Hafnium nitride has the rocksalt structure, whose single free length is set where the pull of the Hf 5d–N 2p bonds balances the repulsion of the filled shells. How strongly a functional binds these electrons therefore decides the computed lattice constant. In a film on MgO(001) the substrate adds its own influence. HfN is 7.46 % too large for it. Misfit dislocations take up most of the difference, and what remains, together with stress from ion bombardment, squeezes the film in its plane and stretches it along the normal.

Both lengths were measured in "Low temperature (Ts/Tm < 0.1) epitaxial growth of HfN/MgO(001) via reactive HiPIMS with metal-ion synchronized substrate bias" (2018, arXiv:1808.10614), on a 150 nm film grown without external heating.

quantity, as the paper describes it  measured  unit  conditions        method                                                      source
a: in-plane lattice parameter        4.532     Å     room temperature  high-resolution XRD reciprocal-lattice map, 113 reflection  this paper
c: out-of-plane lattice parameter    4.552     Å     room temperature  high-resolution XRD reciprocal-lattice map, 113 reflection  this paper

The paper gives no error for either length. The film was grown in krypton and nitrogen, with the substrate bias timed to the metal ions. It holds 1.05 nitrogen atoms per hafnium, 1.8 at% oxygen and at most 0.6 at% krypton, whereas the computed crystal is ideal HfN. A cubic cell must answer both lines with one number. From them, and a Poisson ratio taken from earlier work, the paper derives a strain-free constant of 4.542 Å for this film.

The target is a mean miss of 0.5 % or less over the two axes. A tighter one would mean little: the axes themselves differ by 0.4 %, and the computed nuclei are static, whereas zero-point motion and warmth lengthen a real lattice by roughly 0.1 to 0.5 %, in so stiff a nitride probably near the lower end. One rule is fixed beforehand: the first rung, PBE with a coarse k mesh and a 300 eV cutoff, is deliberately crude and cannot end the climb even if it meets the target. It shows within seconds where the answer lies. LDA and then PBE follow with a 14×14×14 mesh and 600 eV. LDA is expected to bind too tightly, and PBE, through its gradient terms, to loosen the bonds. All runs use VASP 6.6.1, and the three rungs compare as follows.

quantity                             unit  measured  PBE, coarse k mesh, 300 eV: value, miss  LDA: value, miss        PBE: value, miss
a in-plane (cubic a, strained film)  Å     4.532     4.530, −0.002 (0.0 %)                    4.462, −0.070 (−1.5 %)  4.534, +0.002 (0.0 %)
c out-of-plane (against cubic a)     Å     4.552     4.530, −0.022 (−0.5 %)                   4.462, −0.090 (−2.0 %)  4.534, −0.018 (−0.4 %)

The crude run gives 4.530 Å, a mean miss of about 0.3 %. The number passes, but the rule holds it back: a 7×7×7 mesh is thin for a metal, and the low cutoff and soft nitrogen dataset bring errors of their own. The next rung should remove these.

LDA gives 4.462 Å and fails, with a mean miss of 1.8 %. Expansion and zero-point motion have the right sign but would still leave it more than 1 % short. Spin-orbit coupling is absent too, and should matter far less for this length. Nor is the film to blame: the earlier values for HfNx that the paper cites run from 4.504 to 4.543 Å, and LDA lies below them all. What remains is the expected overbinding, which gradient corrections should cure.

PBE gives 4.534 Å, a mean miss of 0.2 %, and the climb stops. No cubic cell could do noticeably better on this measure, because any length between the two measured axes gives practically the same mean miss. The crude run was only 0.004 Å away, though mesh, cutoff and nitrogen dataset changed together, so opposing errors may hide in that figure.

The tabled PBE value is read from this run, which restarts from an already relaxed cell.

The input:

    === INCAR ===
    ALGO     = Normal         # electronic algorithm
    EDIFF    = 1E-7           # SCF threshold, eV
    EDIFFG   = -0.005         # ionic threshold
    ENCUT    = 600            # plane-wave cutoff, eV
    GGA      = PE             # functional
    IBRION   = 2              # ionic algorithm
    ISIF     = 3              # what is computed and relaxed
    ISMEAR   = 1              # smearing method
    LASPH    = True           # aspherical terms in the spheres
    LCHARG   = False          # write CHGCAR
    LREAL    = False          # projectors in reciprocal space
    LWAVE    = False          # write WAVECAR
    NELM     = 80             # most SCF steps
    NSW      = 90             # ionic steps
    PREC     = Accurate       # precision mode
    SIGMA    = 0.1            # smearing width, eV
    === KPOINTS ===
    k-points
    0
    Gamma
      14 14 14
    === POSCAR ===
    HfN
    1.0
        0.0000000000      2.2670663805      2.2670663805
        2.2670663805      0.0000000000      2.2670663805
        2.2670663805      2.2670663805     -0.0000000000
      Hf              N
         1     1
    Direct
         0.0000000000000000    0.0000000000000000    0.0000000000000000
         0.5000000000000000    0.5000000000000000    0.5000000000000000
    === PAW datasets ===
    Hf_pv N (PBE set)
    [the cell comes from an earlier relaxation]

Launched with:

    mpirun -np 1 vasp_std > vasp.out

Printed output ([...] marks what is left out):

    --- OSZICAR ---
    N       E                     dE             d eps       ncg     rms          rms(c)
    [...]
    DAV:  13    -0.217556156364E+02    0.55047E-06   -0.96456E-07  2903   0.102E-02    0.187E-03
    DAV:  14    -0.217556156086E+02    0.27769E-07   -0.64259E-08  1524   0.231E-03
       1 F= -.21755616E+02 E0= -.21755433E+02  d E =-.217556E+02
    --- OUTCAR ---
    The static configuration has the point symmetry O_h .
     Subroutine INISYM returns: Found 48 space group operations
     Found    104 irreducible k-points:
       k-points           NKPTS =    104   k-points in BZ     NKDIM =    104   number of bands    NBANDS=     11
    [...]
      in kB       -0.3187120     -0.3187120     -0.3187120      0.0000000      0.0000000      0.0000000
      external PRESSURE =      -0.3187120 kB  Pullay stress =       0.0000000 kB
    [...]
     VOLUME and BASIS-vectors are now :
      energy-cutoff  :      600.00
      volume of cell :       23.30
          direct lattice vectors                 reciprocal lattice vectors
         0.000000000  2.267066381  2.267066381    -0.220549343  0.220549343  0.220549343
         2.267066381  0.000000000  2.267066381     0.220549343 -0.220549343  0.220549343
         2.267066381  2.267066381  0.000000000     0.220549343  0.220549343 -0.220549343
    [...]
     POSITION                                       TOTAL-FORCE (eV/Angst)
          0.00000      0.00000      0.00000        -0.000000      0.000000     -0.000000
          2.26707      2.26707      2.26707         0.000000     -0.000000      0.000000
    [...]
      FREE ENERGIE OF THE ION-ELECTRON SYSTEM (eV)
      free  energy   TOTEN  =       -21.7556156086 eV
      energy  without entropy=      -21.7550670878  energy(sigma->0) =      -21.75543277
    [...]
     reached required accuracy - stopping structural energy minimisation
    [...]

It took 39 s of wall time (37 s of CPU time) on 1 MPI rank of Intel Xeon Platinum 8259CL at 2.50GHz (Skylake/Cascade Lake), shared host; peak memory 0.18 GiB.

ISIF = 3 lets cell and atoms relax together. The primitive lattice vectors have components of 2.267066 Å, half the cubic constant. The leftover pressure of −0.32 kB is too small to matter here. The cell itself was found in the relaxation before.

The input, as changes against the previous one (- removed, + added):

    -INCAR: EDIFF = 1E-7
    -INCAR: EDIFFG = -0.005
    +INCAR: EDIFF = 1E-6
    +INCAR: EDIFFG = -0.01
    -POSCAR: 0.00000 2.26707 2.26707
    -POSCAR: 2.26707 0.00000 2.26707
    -POSCAR: 2.26707 2.26707 -0.00000
    +POSCAR: 0.00000 2.25600 2.25600
    +POSCAR: 2.25600 0.00000 2.25600
    +POSCAR: 2.25600 2.25600 0.00000
    -PAW: [the cell comes from an earlier relaxation]

Run as:

    mpirun -np 1 vasp_std > vasp.out

What it prints ([...] marks what is left out):

    --- OSZICAR ---
       1 F= -.21750936E+02 E0= -.21750766E+02  d E =-.217509E+02
       2 F= -.21740770E+02 E0= -.21740559E+02  d E =0.101654E-01
       3 F= -.21755150E+02 E0= -.21754967E+02  d E =-.421444E-02
    --- OUTCAR ---
    The static configuration has the point symmetry O_h .
     Subroutine INISYM returns: Found 48 space group operations
     Found    104 irreducible k-points:
       k-points           NKPTS =    104   k-points in BZ     NKDIM =    104   number of bands    NBANDS=     11
    [...]
      in kB       -0.2266695     -0.2266695     -0.2266695     -0.0000000      0.0000000      0.0000000
      external PRESSURE =      -0.2266695 kB  Pullay stress =       0.0000000 kB
    [...]
     VOLUME and BASIS-vectors are now :
      energy-cutoff  :      600.00
      volume of cell :       23.30
          direct lattice vectors                 reciprocal lattice vectors
         0.000000000  2.267066380  2.267066380    -0.220549343  0.220549343  0.220549343
         2.267066380  0.000000000  2.267066380     0.220549343 -0.220549343  0.220549343
         2.267066380  2.267066380 -0.000000000     0.220549343  0.220549343 -0.220549343
    [...]
     POSITION                                       TOTAL-FORCE (eV/Angst)
          0.00000      0.00000      0.00000        -0.000000      0.000000     -0.000000
          2.26707      2.26707      2.26707         0.000000     -0.000000      0.000000
    [...]
      FREE ENERGIE OF THE ION-ELECTRON SYSTEM (eV)
      free  energy   TOTEN  =       -21.7551501041 eV
      energy  without entropy=      -21.7546011979  energy(sigma->0) =      -21.75496714
    [...]
     reached required accuracy - stopping structural energy minimisation
    [...]

It took 92 s of wall time (91 s of CPU time) on 1 MPI rank of Intel Xeon Platinum 8259CL at 2.50GHz (Skylake/Cascade Lake), shared host; peak memory 0.19 GiB.

This run began at 2.25600 Å, that is, a = 4.512 Å. The energy rises at the second ionic step, a trial step that went too far, and falls at the third. The restart then rebuilt the plane-wave basis for the new volume, and the pressure moved by only about 0.1 kB, so the basis is not a serious source of error. The three rungs together took less than five minutes of CPU time, each on one MPI rank of a Xeon server. Formation energies are available only at levels where the elements were run as well, and play no part here.

The agreement is only partly earned. The in-plane match to 0.002 Å is luck, since that axis is compressed. Against the strain-free constant PBE is 0.008 Å short, which ordinary expansion could supply. But this film sits at the top of the cited range, while the usual handbook value, as recalled, is about 4.52 Å. Against that, PBE is already slightly long, and expansion would add to the excess. The paper's other mapped film, grown with continuous bias, has a strain-free constant of 4.517 Å and points the same way, though its 1.10 nitrogen atoms per hafnium would by themselves shorten the lattice somewhat. The 002 position cited for a stoichiometric epitaxial layer, 39.721°, corresponds to about 4.53 Å along the normal, close to PBE, but it lends little support: that layer was grown at 650 °C, MgO shrinks more than HfN on cooling, and a film so squeezed in its plane has a free constant below its normal axis.

The out-of-plane value is itself uncertain: the film's 002 peak at 39.73° corresponds to about 4.534 Å, not 4.552 Å. A zero offset of the scan may explain part of this, as the MgO peak is given at 43.0° where 42.9° is usual (recalled). The rest stays open. The strain-free constant rests on the same doubtful length: with 4.534 Å it would fall almost onto the PBE value. The continuous-bias film shows a larger gap of this kind, 4.532 against 4.580 Å, so its strain-free constant is less certain still. With either reading of the tabled film PBE meets the target and LDA fails.

Five further functionals were run with the fine mesh and cutoff, on datasets made for PBE, and none lacks a row.

quantity                                                                   level       computed  measured      computed − measured
a in-plane (cubic a, strained film); c out-of-plane (against cubic a) (Å)  PBE+D3(BJ)  4.503     4.532; 4.552  −0.029 (−0.6 %); −0.049 (−1.1 %)
                                                                           PBEsol      4.490                   −0.042 (−0.9 %); −0.062 (−1.4 %)
                                                                           r2SCAN      4.512                   −0.020 (−0.5 %); −0.040 (−0.9 %)
                                                                           RPBE        4.560                   +0.028 (+0.6 %); +0.008 (+0.2 %)
                                                                           AM05        4.484                   −0.048 (−1.1 %); −0.068 (−1.5 %)

RPBE also meets the target, with a mean miss of 0.4 %, but it is already longer than both axes and expansion would carry it further off. r2SCAN misses by 0.7 % on average, PBE+D3(BJ) by 0.9 %, PBEsol by 1.1 % and AM05 by 1.3 %, all on the short side, where expansion helps. Two of these verdicts hang on the doubtful out-of-plane length: with 4.534 Å in its place r2SCAN would just meet the target, while RPBE would fail it with a mean miss of about 0.6 %. Judged against the recalled 4.52 Å, and with expansion allowed for, r2SCAN would probably come closer than PBE, so this film cannot settle the order of those two.

Why the film's constant is so large is unclear, and part of the answer may lie in the doubtful out-of-plane value. Its slight nitrogen excess works the wrong way, since the cited 002 positions move to higher angles as nitrogen is added. Trapped krypton alone does not fit either: the other film holds more of it and has the smaller constant, although its larger nitrogen excess blurs that comparison. Clusters of point defects, which the paper sees by electron microscopy, could swell the lattice, but their share is not separated from the rest. The table itself shows something narrower: the measured axes differ by 0.020 Å, a slight tetragonal distortion that a free cubic crystal cannot show, and the PBE cell happens to lie between them.
